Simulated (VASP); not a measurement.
# TiGe: structure and properties in VASP

Wanted: the relaxed cell of TiGe and its properties. The steps: rough relaxation of the start cell, relaxing cell and atoms (RPBE + D4), single point with fields (RPBE + D4), bands along the symmetry lines (RPBE + D4), density of states (RPBE + D4), volume scan with RPBE + D4, fit for RPBE + D4 and elastic tensor by finite strains (RPBE + D4). The cell is invented: it takes the structure of COD entry 1539492, ZrC (space group 225 there), with all of its atoms replaced by other elements, volume scaled by an estimate. It may not be a known or stable phase.

Main program and level: VASP 6.6.1; RPBE with D4; plane waves and PAW (Ge_d, Ti_sv); invented cell.

## (1) The structure

Before any relaxation, the start is as follows. It takes space group Cm (No. 8, monoclinic). Conventional cell: a = 4.914 Å, b = 4.914 Å, c = 3.474 Å, α = 90.00°, β = 135.00°, γ = 90.00°. Ge has 6 Ti at 2.44 to 2.48 Å nearest. Nearest to Ti lie 6 Ge at 2.44 to 2.48 Å. It derives from ZrC. it takes the structure of COD entry 1539492, ZrC (space group 225 there), with all of its atoms replaced by other elements, volume scaled by an estimate. Farther neighbours are not listed.

## (2) Rough relaxation of the start cell

The start is only an estimate, so a cheap relaxation brings it near a minimum before any careful run. RPBE by itself binds more weakly than PBE and expands cells. A dispersion term adds the long-range attraction that semilocal functionals lack. D4 lets the coefficients depend on atomic charges too.

INCAR reads:

```
SYSTEM = TiGe
PREC = Normal
ENCUT = 410
EDIFF = 1E-05
NELM = 60
ISMEAR = 0
SIGMA = 0.05
LREAL = .FALSE.
ALGO = Fast
GGA = RP
IVDW = 13
NBANDS = 19
LORBIT = 11
LWAVE = .FALSE.
LCHARG = .FALSE.
IBRION = 2
NSW = 40
ISIF = 3
EDIFFG = -0.04
```

POSCAR reads:

```
TiGe
1.0
    0.0000000000      2.4568300000      2.4568300000
    2.4568300000      0.0000000000      2.4568300000
    2.4568300000      2.4568300000      0.0000000000
Ge Ti
1 1
Direct
    0.0035950000     -0.0019280000     -0.0006550000
    0.4980340000      0.4998960000      0.4975170000
```

KPOINTS reads:

```
Automatic mesh
0
Gamma
6 6 6
0 0 0
```

The projector-augmented-wave data sets are Ge_d and Ti_sv (PBE family, release 64).

Started as:

```console
> mpirun -np 1 vasp_std
```

What it wrote:

```text
[banner, memory and clock lines left out]
running    1 mpi-ranks, on    1 nodes
 distrk:  each k-point on    1 cores,    1 groups
 distr:  one band on    1 cores,    1 groups

 POSCAR found type information on POSCAR GeTi
 POSCAR found :  2 types and       2 ions
|                                                                             |
|               ----> ADVICE to this user running VASP <----                  |
|                                                                             |
|     You enforced a specific xc type in the INCAR file but a different       |
|     [... a line on the potential file left out ...]
|     I HOPE YOU KNOW WHAT YOU ARE DOING!                                     |
|                                                                             |

 LDA part: xc-table for (Slater+PW92), standard interpolation
 POSCAR, INCAR and KPOINTS ok, starting setup
 FFT: planning ... GRIDC
 FFT: planning ... GRID_SOFT
 FFT: planning ... GRID
 WAVECAR not read
 entering main loop
       N       E                     dE             d eps       ncg     rms          rms(c)
DAV:   1     0.192697092911E+03    0.19270E+03   -0.12215E+04  2843   0.288E+03
DAV:   2     0.110052196131E+02   -0.18169E+03   -0.17769E+03  2600   0.506E+02
DAV:   3    -0.124004425160E+02   -0.23406E+02   -0.23108E+02  3813   0.135E+02
DAV:   4    -0.137902936056E+02   -0.13899E+01   -0.13775E+01  3478   0.257E+01
DAV:   5    -0.138182466006E+02   -0.27953E-01   -0.27951E-01  3376   0.343E+00    0.130E+01
RMM:   6    -0.119937708019E+02    0.18245E+01   -0.59590E+00  2953   0.200E+01    0.273E+00
RMM:   7    -0.119553036583E+02    0.38467E-01   -0.54559E-01  3030   0.711E+00    0.220E+00
RMM:   8    -0.119721939980E+02   -0.16890E-01   -0.21755E-01  3057   0.446E+00    0.475E-01
RMM:   9    -0.119791687744E+02   -0.69748E-02   -0.83893E-02  3184   0.211E+00    0.414E-01
RMM:  10    -0.119824254743E+02   -0.32567E-02   -0.39332E-02  3317   0.111E+00    0.302E-01
RMM:  11    -0.119847438585E+02   -0.23184E-02   -0.24128E-02  3402   0.730E-01    0.250E-01
RMM:  12    -0.119856958848E+02   -0.95203E-03   -0.14370E-02  3134   0.685E-01    0.896E-02
RMM:  13    -0.119866414508E+02   -0.94557E-03   -0.96386E-03  2946   0.376E-01    0.102E-01
RMM:  14    -0.119872508962E+02   -0.60945E-03   -0.60691E-03  2749   0.303E-01    0.669E-02
RMM:  15    -0.119876497969E+02   -0.39890E-03   -0.43304E-03  2743   0.236E-01    0.165E-02
RMM:  16    -0.119879428318E+02   -0.29303E-03   -0.30194E-03  2259   0.170E-01    0.299E-02
RMM:  17    -0.119881478900E+02   -0.20506E-03   -0.21278E-03  2027   0.136E-01    0.411E-02
RMM:  18    -0.119882955265E+02   -0.14764E-03   -0.15317E-03  1964   0.114E-01    0.544E-02
RMM:  19    -0.119883965786E+02   -0.10105E-03   -0.10759E-03  1937   0.988E-02    0.499E-02
RMM:  20    -0.119884690718E+02   -0.72493E-04   -0.78193E-04  1968   0.864E-02    0.490E-02
RMM:  21    -0.119885209211E+02   -0.51849E-04   -0.55554E-04  1878   0.735E-02    0.544E-02
RMM:  22    -0.119885604548E+02   -0.39534E-04   -0.41333E-04  1691   0.623E-02    0.625E-02
RMM:  23    -0.119885877669E+02   -0.27312E-04   -0.29768E-04  1733   0.570E-02    0.668E-02
RMM:  24    -0.119886082390E+02   -0.20472E-04   -0.22179E-04  1659   0.480E-02    0.707E-02
RMM:  25    -0.119886233562E+02   -0.15117E-04   -0.16076E-04  1632   0.424E-02    0.749E-02
RMM:  26    -0.119886344680E+02   -0.11112E-04   -0.12242E-04  1569   0.376E-02    0.781E-02
RMM:  27    -0.119886417563E+02   -0.72883E-05   -0.85922E-05  1526   0.338E-02
   1 F= -.13339938E+02 E0= -.13339152E+02  d E =-.133399E+02
 curvature:   0.00 expect dE= 0.000E+00 dE for cont linesearch  0.000E+00
 trial: gam= 0.00000 g(F)=  0.863E-02 g(S)=  0.101E+01 ort = 0.000E+00 (trialstep = 0.100E+01)
 search vector abs. value=  0.102E+01
 bond charge predicted
       N       E                     dE             d eps       ncg     rms          rms(c)
DAV:   1    -0.373538863819E+02   -0.25365E+02   -0.47470E+02  4031   0.429E+02    0.446E+01
RMM:   2    -0.204197802540E+02    0.16934E+02   -0.79454E+01  3101   0.952E+01    0.150E+01
RMM:   3    -0.114199859494E+02    0.89998E+01   -0.18168E+01  3100   0.454E+01    0.733E+00
RMM:   4    -0.115568513618E+02   -0.13687E+00   -0.11404E+01  3034   0.264E+01    0.522E+00
RMM:   5    -0.122553771930E+02   -0.69853E+00   -0.74632E+00  3117   0.221E+01    0.579E+00
RMM:   6    -0.119899328527E+02    0.26544E+00   -0.34724E+00  3272   0.107E+01    0.271E+00
RMM:   7    -0.121633878566E+02   -0.17346E+00   -0.21239E+00  3277   0.867E+00    0.177E+00
RMM:   8    -0.122191715076E+02   -0.55784E-01   -0.11814E+00  3095   0.567E+00    0.791E-01
RMM:   9    -0.122771607080E+02   -0.57989E-01   -0.62194E-01  3328   0.294E+00    0.583E-01
RMM:  10    -0.123220065453E+02   -0.44846E-01   -0.44720E-01  3174   0.237E+00    0.343E-01
RMM:  11    -0.123485598311E+02   -0.26553E-01   -0.27838E-01  3428   0.160E+00    0.301E-01
RMM:  12    -0.123684711006E+02   -0.19911E-01   -0.20501E-01  3448   0.104E+00    0.385E-01
RMM:  13    -0.123798739238E+02   -0.11403E-01   -0.12004E-01  3178   0.827E-01    0.546E-01
RMM:  14    -0.123884188557E+02   -0.85449E-02   -0.91055E-02  2917   0.622E-01    0.603E-01
RMM:  15    -0.123938633356E+02   -0.54445E-02   -0.54443E-02  2897   0.527E-01    0.706E-01
RMM:  16    -0.123977974546E+02   -0.39341E-02   -0.41238E-02  2574   0.414E-01    0.765E-01
RMM:  17    -0.123999805217E+02   -0.21831E-02   -0.24586E-02  2408   0.334E-01    0.791E-01
RMM:  18    -0.124023420700E+02   -0.23615E-02   -0.19364E-02  2768   0.323E-01    0.890E-01
RMM:  19    -0.124052887586E+02   -0.29467E-02   -0.13123E-02  3139   0.368E-01    0.111E+00
RMM:  20    -0.124058300987E+02   -0.54134E-03   -0.90213E-03  2642   0.225E-01    0.112E+00
WARNING in EDDRMM: call to ZHEGV failed, returncode =   6  3     13
RMM:  21    -0.124057099896E+02    0.12011E-03   -0.54546E-03  2512   0.175E-01    0.109E+00
RMM:  22    -0.124026917570E+02    0.30182E-02   -0.39577E-03  3389   0.371E-01    0.822E-01
RMM:  23    -0.124011556811E+02    0.15361E-02   -0.27281E-03  3414   0.326E-01    0.592E-01
RMM:  24    -0.124004754847E+02    0.68020E-03   -0.16027E-03  3190   0.243E-01    0.416E-01
RMM:  25    -0.124000398141E+02    0.43567E-03   -0.12949E-03  3115   0.245E-01    0.223E-01
RMM:  26    -0.123999640006E+02    0.75813E-04   -0.79197E-04  2980   0.180E-01    0.918E-02
RMM:  27    -0.123999892079E+02   -0.25207E-04   -0.41750E-04  2725   0.117E-01    0.230E-02
RMM:  28    -0.124000104842E+02   -0.21276E-04   -0.19248E-04  2185   0.653E-02    0.534E-03
RMM:  29    -0.124000238573E+02   -0.13373E-04   -0.12208E-04  1912   0.426E-02    0.108E-02
RMM:  30    -0.124000312823E+02   -0.74250E-05   -0.78222E-05  1783   0.342E-02
   2 F= -.13445109E+02 E0= -.13443988E+02  d E =-.105171E+00
[...]
WARNING in EDDRMM: call to ZHEGV failed, returncode =   8  4     10
[...]
3 F= -.13604482E+02 E0= -.13603263E+02  d E =-.264545E+00
[...]
4 F= -.13604717E+02 E0= -.13603508E+02  d E =-.264779E+00
 curvature:  -0.26 expect dE=-0.496E-04 dE for cont linesearch -0.327E-05
 ZBRENT: accuracy reached
 trial: gam=-0.00330 g(F)=  0.182E-03 g(S)=  0.580E-05 ort = 0.355E-02 (trialstep = 0.906E+00)
 search vector abs. value=  0.176E-03
 bond charge predicted
       N       E                     dE             d eps       ncg     rms          rms(c)
DAV:   1    -0.124257810194E+02    0.31149E-03   -0.24941E-02  3115   0.264E+00    0.330E-02
RMM:   2    -0.124258853238E+02   -0.10430E-03   -0.12015E-03  2952   0.357E-01    0.185E-02
RMM:   3    -0.124259023103E+02   -0.16986E-04   -0.20637E-04  2835   0.159E-01    0.108E-02
RMM:   4    -0.124259070154E+02   -0.47051E-05   -0.48411E-05  2385   0.802E-02
   5 F= -.13604821E+02 E0= -.13603612E+02  d E =-.103857E-03
 trial-energy change:   -0.000104  1 .order   -0.000079   -0.000160    0.000002
 step:   0.8969(harm=  0.8969)  dis= 0.00164  next Energy=   -13.604796 (dE=-0.790E-04)
 reached required accuracy - stopping structural energy minimisation
```

Run time: 2.9 min. Hardware: 1 MPI rank of AMD EPYC 7R43, shared host; peak memory 0.11 GiB.

Lines that name or quote the potential files are left out of all logs, and their timing lines are given in words.

Parts of OUTCAR (step 2):

```text
ion  position               nearest neighbor table
   1  0.004  0.998  0.999-   2 2.44   2 2.45   2 2.46   2 2.46   2 2.47   2 2.48
   2  0.498  0.500  0.498-   1 2.44   1 2.45   1 2.46   1 2.46   1 2.47   1 2.48

  LATTYP: Found a face centered cubic cell.
 ALAT       =     4.9136600000

 Subroutine GETGRP returns: Found  2 space group operations
 (whereof  1 operations were pure point group operations)

The static configuration has the point symmetry C_1 .
 The point group associated with its full space group is C_1h.

 Found     68 irreducible k-points:

   k-points           NKPTS =     68   k-points in BZ     NKDIM =     68   number of bands    NBANDS=     19

   dimension x,y,z NGX =    18 NGY =   18 NGZ =   18
   dimension x,y,z NGXF=    36 NGYF=   36 NGZF=   36

   ENCUT  =  410.0 eV  30.13 Ry    5.49 a.u.   5.74  5.74  5.74*2*pi/ulx,y,z

   NELECT =      26.0000    total number of electrons

 k-points in reciprocal lattice and weights: Automatic mesh
   0.00000000  0.00000000  0.00000000       0.005
   0.16666667  0.00000000  0.00000000       0.019
   0.00000000  0.16666667  0.00000000       0.019
   0.33333333  0.00000000  0.00000000       0.019
   0.00000000  0.33333333  0.00000000       0.019
   0.50000000  0.00000000  0.00000000       0.009
   0.00000000  0.50000000  0.00000000       0.009
   0.16666667  0.16666667  0.00000000       0.009
   0.00000000  0.16666667  0.16666667       0.009
[...]
-0.33333333  0.16666667  0.50000000       0.009
   0.16666667  0.50000000 -0.33333333       0.009

 average (electrostatic) potential at core
       1 -70.7060       2 -73.2829

 E-fermi :   7.9388

 k-point     1 :       0.0000    0.0000    0.0000
  band No.  band energies     occupation
    ...
      6     -15.9341      2.00000
      7     -15.8928      2.00000
      8     -15.8927      2.00000
      9     -15.8925      2.00000
     10      -2.8955      2.00000
     11       8.1331      0.00000
     12       8.1344      0.00000
     13       8.1354      0.00000
     14       8.5675      0.00000
     15       8.5679      0.00000
    ...

 k-point     2 :       0.1667    0.0000    0.0000
  band No.  band energies     occupation
    ...
      9     -15.8892      2.00000
     10      -2.4360      2.00000
     11       7.0824      2.00000
     12       7.5920      2.00000
     13       7.5938      2.00000
     14       8.4990      0.00000
     15       8.4998      0.00000
     16      10.4536      0.00000
     17      12.5035      0.00000
     18      12.5058      0.00000
    ...

 k-point     3 :       0.0000    0.1667    0.0000
  band No.  band energies     occupation
    ...
      9     -15.8893      2.00000
     10      -2.4363      2.00000
     11       7.0802      2.00000
     12       7.5929      2.00000
     13       7.5943      2.00000
     14       8.4998      0.00000
     15       8.5005      0.00000
     16      10.4525      0.00000
     17      12.5046      0.00000
     18      12.5065      0.00000
    ...

  DFT-D4 for vdW energy calculation

  Edisp (eV):   -1.17891

  Total       0.00920     0.00410     0.00736    -0.00000    -0.00643    -0.00000
  in kB       0.43237     0.19250     0.34599    -0.00000    -0.30224    -0.00000
  external pressure =        0.32 kB  Pullay stress =        0.00 kB

  energy-cutoff  :      410.00
  volume of cell :       34.09
      direct lattice vectors                 reciprocal lattice vectors
     0.000000000  2.573163061  2.572961122    -0.194293742  0.194313381  0.194328621
     2.573423076 -0.000485384  2.573446541     0.194293742 -0.194240090  0.194255335
     2.573423076  2.573648446 -0.000485419     0.194293742  0.194240090 -0.194255335

 POSITION                                       TOTAL-FORCE (eV/Angst)
 -----------------------------------------------------------------------------------
      5.14020      2.57144      2.57256         0.000000      0.000206      0.000092
      2.56677      2.57100      2.57233        -0.000000     -0.000206     -0.000092
 -----------------------------------------------------------------------------------
    total drift:                                0.017148      0.000086      0.000105

  FREE ENERGIE OF THE ION-ELECTRON SYSTEM (eV)
  ---------------------------------------------------
  free  energy   TOTEN  =       -13.6048206767 eV

  energy  without entropy=      -13.6024024236  energy(sigma->0) =      -13.60361155

 reached required accuracy - stopping structural energy minimisation

 total charge
# of ion       s       p       d       tot
------------------------------------------
    1        1.168   1.387  10.010  12.565
    2        2.157   6.116   1.978  10.252
--------------------------------------------------
tot          3.325   7.503  11.988  22.816

[... 3 further parts left out ...]
```

The k-mesh is coarse for a metal. This relaxation is a rough one on cheap settings, only to bring the start near its minimum. The PAW data sets were made with PBE, which is usual practice but a small mismatch for other functionals. After so large a change of volume the plane waves of the start cell no longer fit, so the final stress carries a basis-set error. Dispersion corrections of this kind ignore metallic screening and tend to overbind metals. The run keeps the 2 symmetry operations of its start, so it cannot find a distortion of lower symmetry.

Relaxation path:

```csv
step,energy less that of the first step (eV),largest force (eV/Å),pressure (GPa),volume (Å³)
1,0.0000,0.2990,20.19,29.66
2,-0.1052,0.0583,-10.62,38.43
3,-0.2645,0.0358,-0.58,34.25
4,-0.2648,0.0435,0.04,34.10
5,-0.2649,0.0002,0.03,34.09
```

```csv
cell as run,before,after,change
a (Å),3.474,3.639,+4.7 %
b (Å),3.474,3.639,+4.7 %
c (Å),3.474,3.640,+4.8 %
α (°),60.00,60.01,+0.0 %
volume (Å³/atom),14.83,17.04,+14.9 %
```

The atoms that moved most (Å, as changes of fractional coordinates times the final cell):

```csv
atom,dx,dy,dz,length
Ge1,0.000,-0.009,-0.005,0.010
Ti2,0.000,0.009,0.005,0.010
```

Final coordinates:

```cif
data_structure
_symmetry_space_group_name_H-M 'P 1'
_symmetry_Int_Tables_number 1
_cell_length_a 3.6389
_cell_length_b 3.6394
_cell_length_c 3.6395
_cell_angle_alpha 60.014
_cell_angle_beta 60.003
_cell_angle_gamma 60.007
_cell_volume 34.09
loop_
_atom_site_label
_atom_site_type_symbol
_atom_site_fract_x
_atom_site_fract_y
_atom_site_fract_z
_atom_site_occupancy
Ge1 Ge 0.00088 0.99897 0.99845 1
Ti2 Ti 0.50075 0.49900 0.49841 1
```

This step gave:

| Property | Result |
| --- | --- |
| electrons | 26 |
| bands | 19 |
| irreducible k-points | 68 |
| symmetry operations | 2 |
| free energy (TOTEN) | -13.60 eV |
| energy at zero smearing | -13.60 eV |
| Fermi energy | 7.939 eV |
| pressure | 0.03236 GPa |
| metallic | yes |
| SCF cycles over all ionic steps | 96 |

It ends with forces under 0.001 eV/Å and a pressure of 0.03 GPa.

(Continued in part 2 of 4.)

[Lines on the potential files, build, host, timing and source positions are cut from VASP's logs without a mark.]

[Logs are printed without paths, hosts, clocks, repeated set-up lines and the standing remarks that a program may print on its own settings, such as how far it seeks lower states.]

[Hosts, paths, dates, database ids (printed as entryN), source tags and the programs' standing remarks are cut or masked in the printed files.]

[A measured line is paired with the nearest computed mode of its activity, which favours agreement.]

[In band tables of VASP the shares of atoms and orbitals are scaled to a sum of 1 inside the atoms' spheres.]
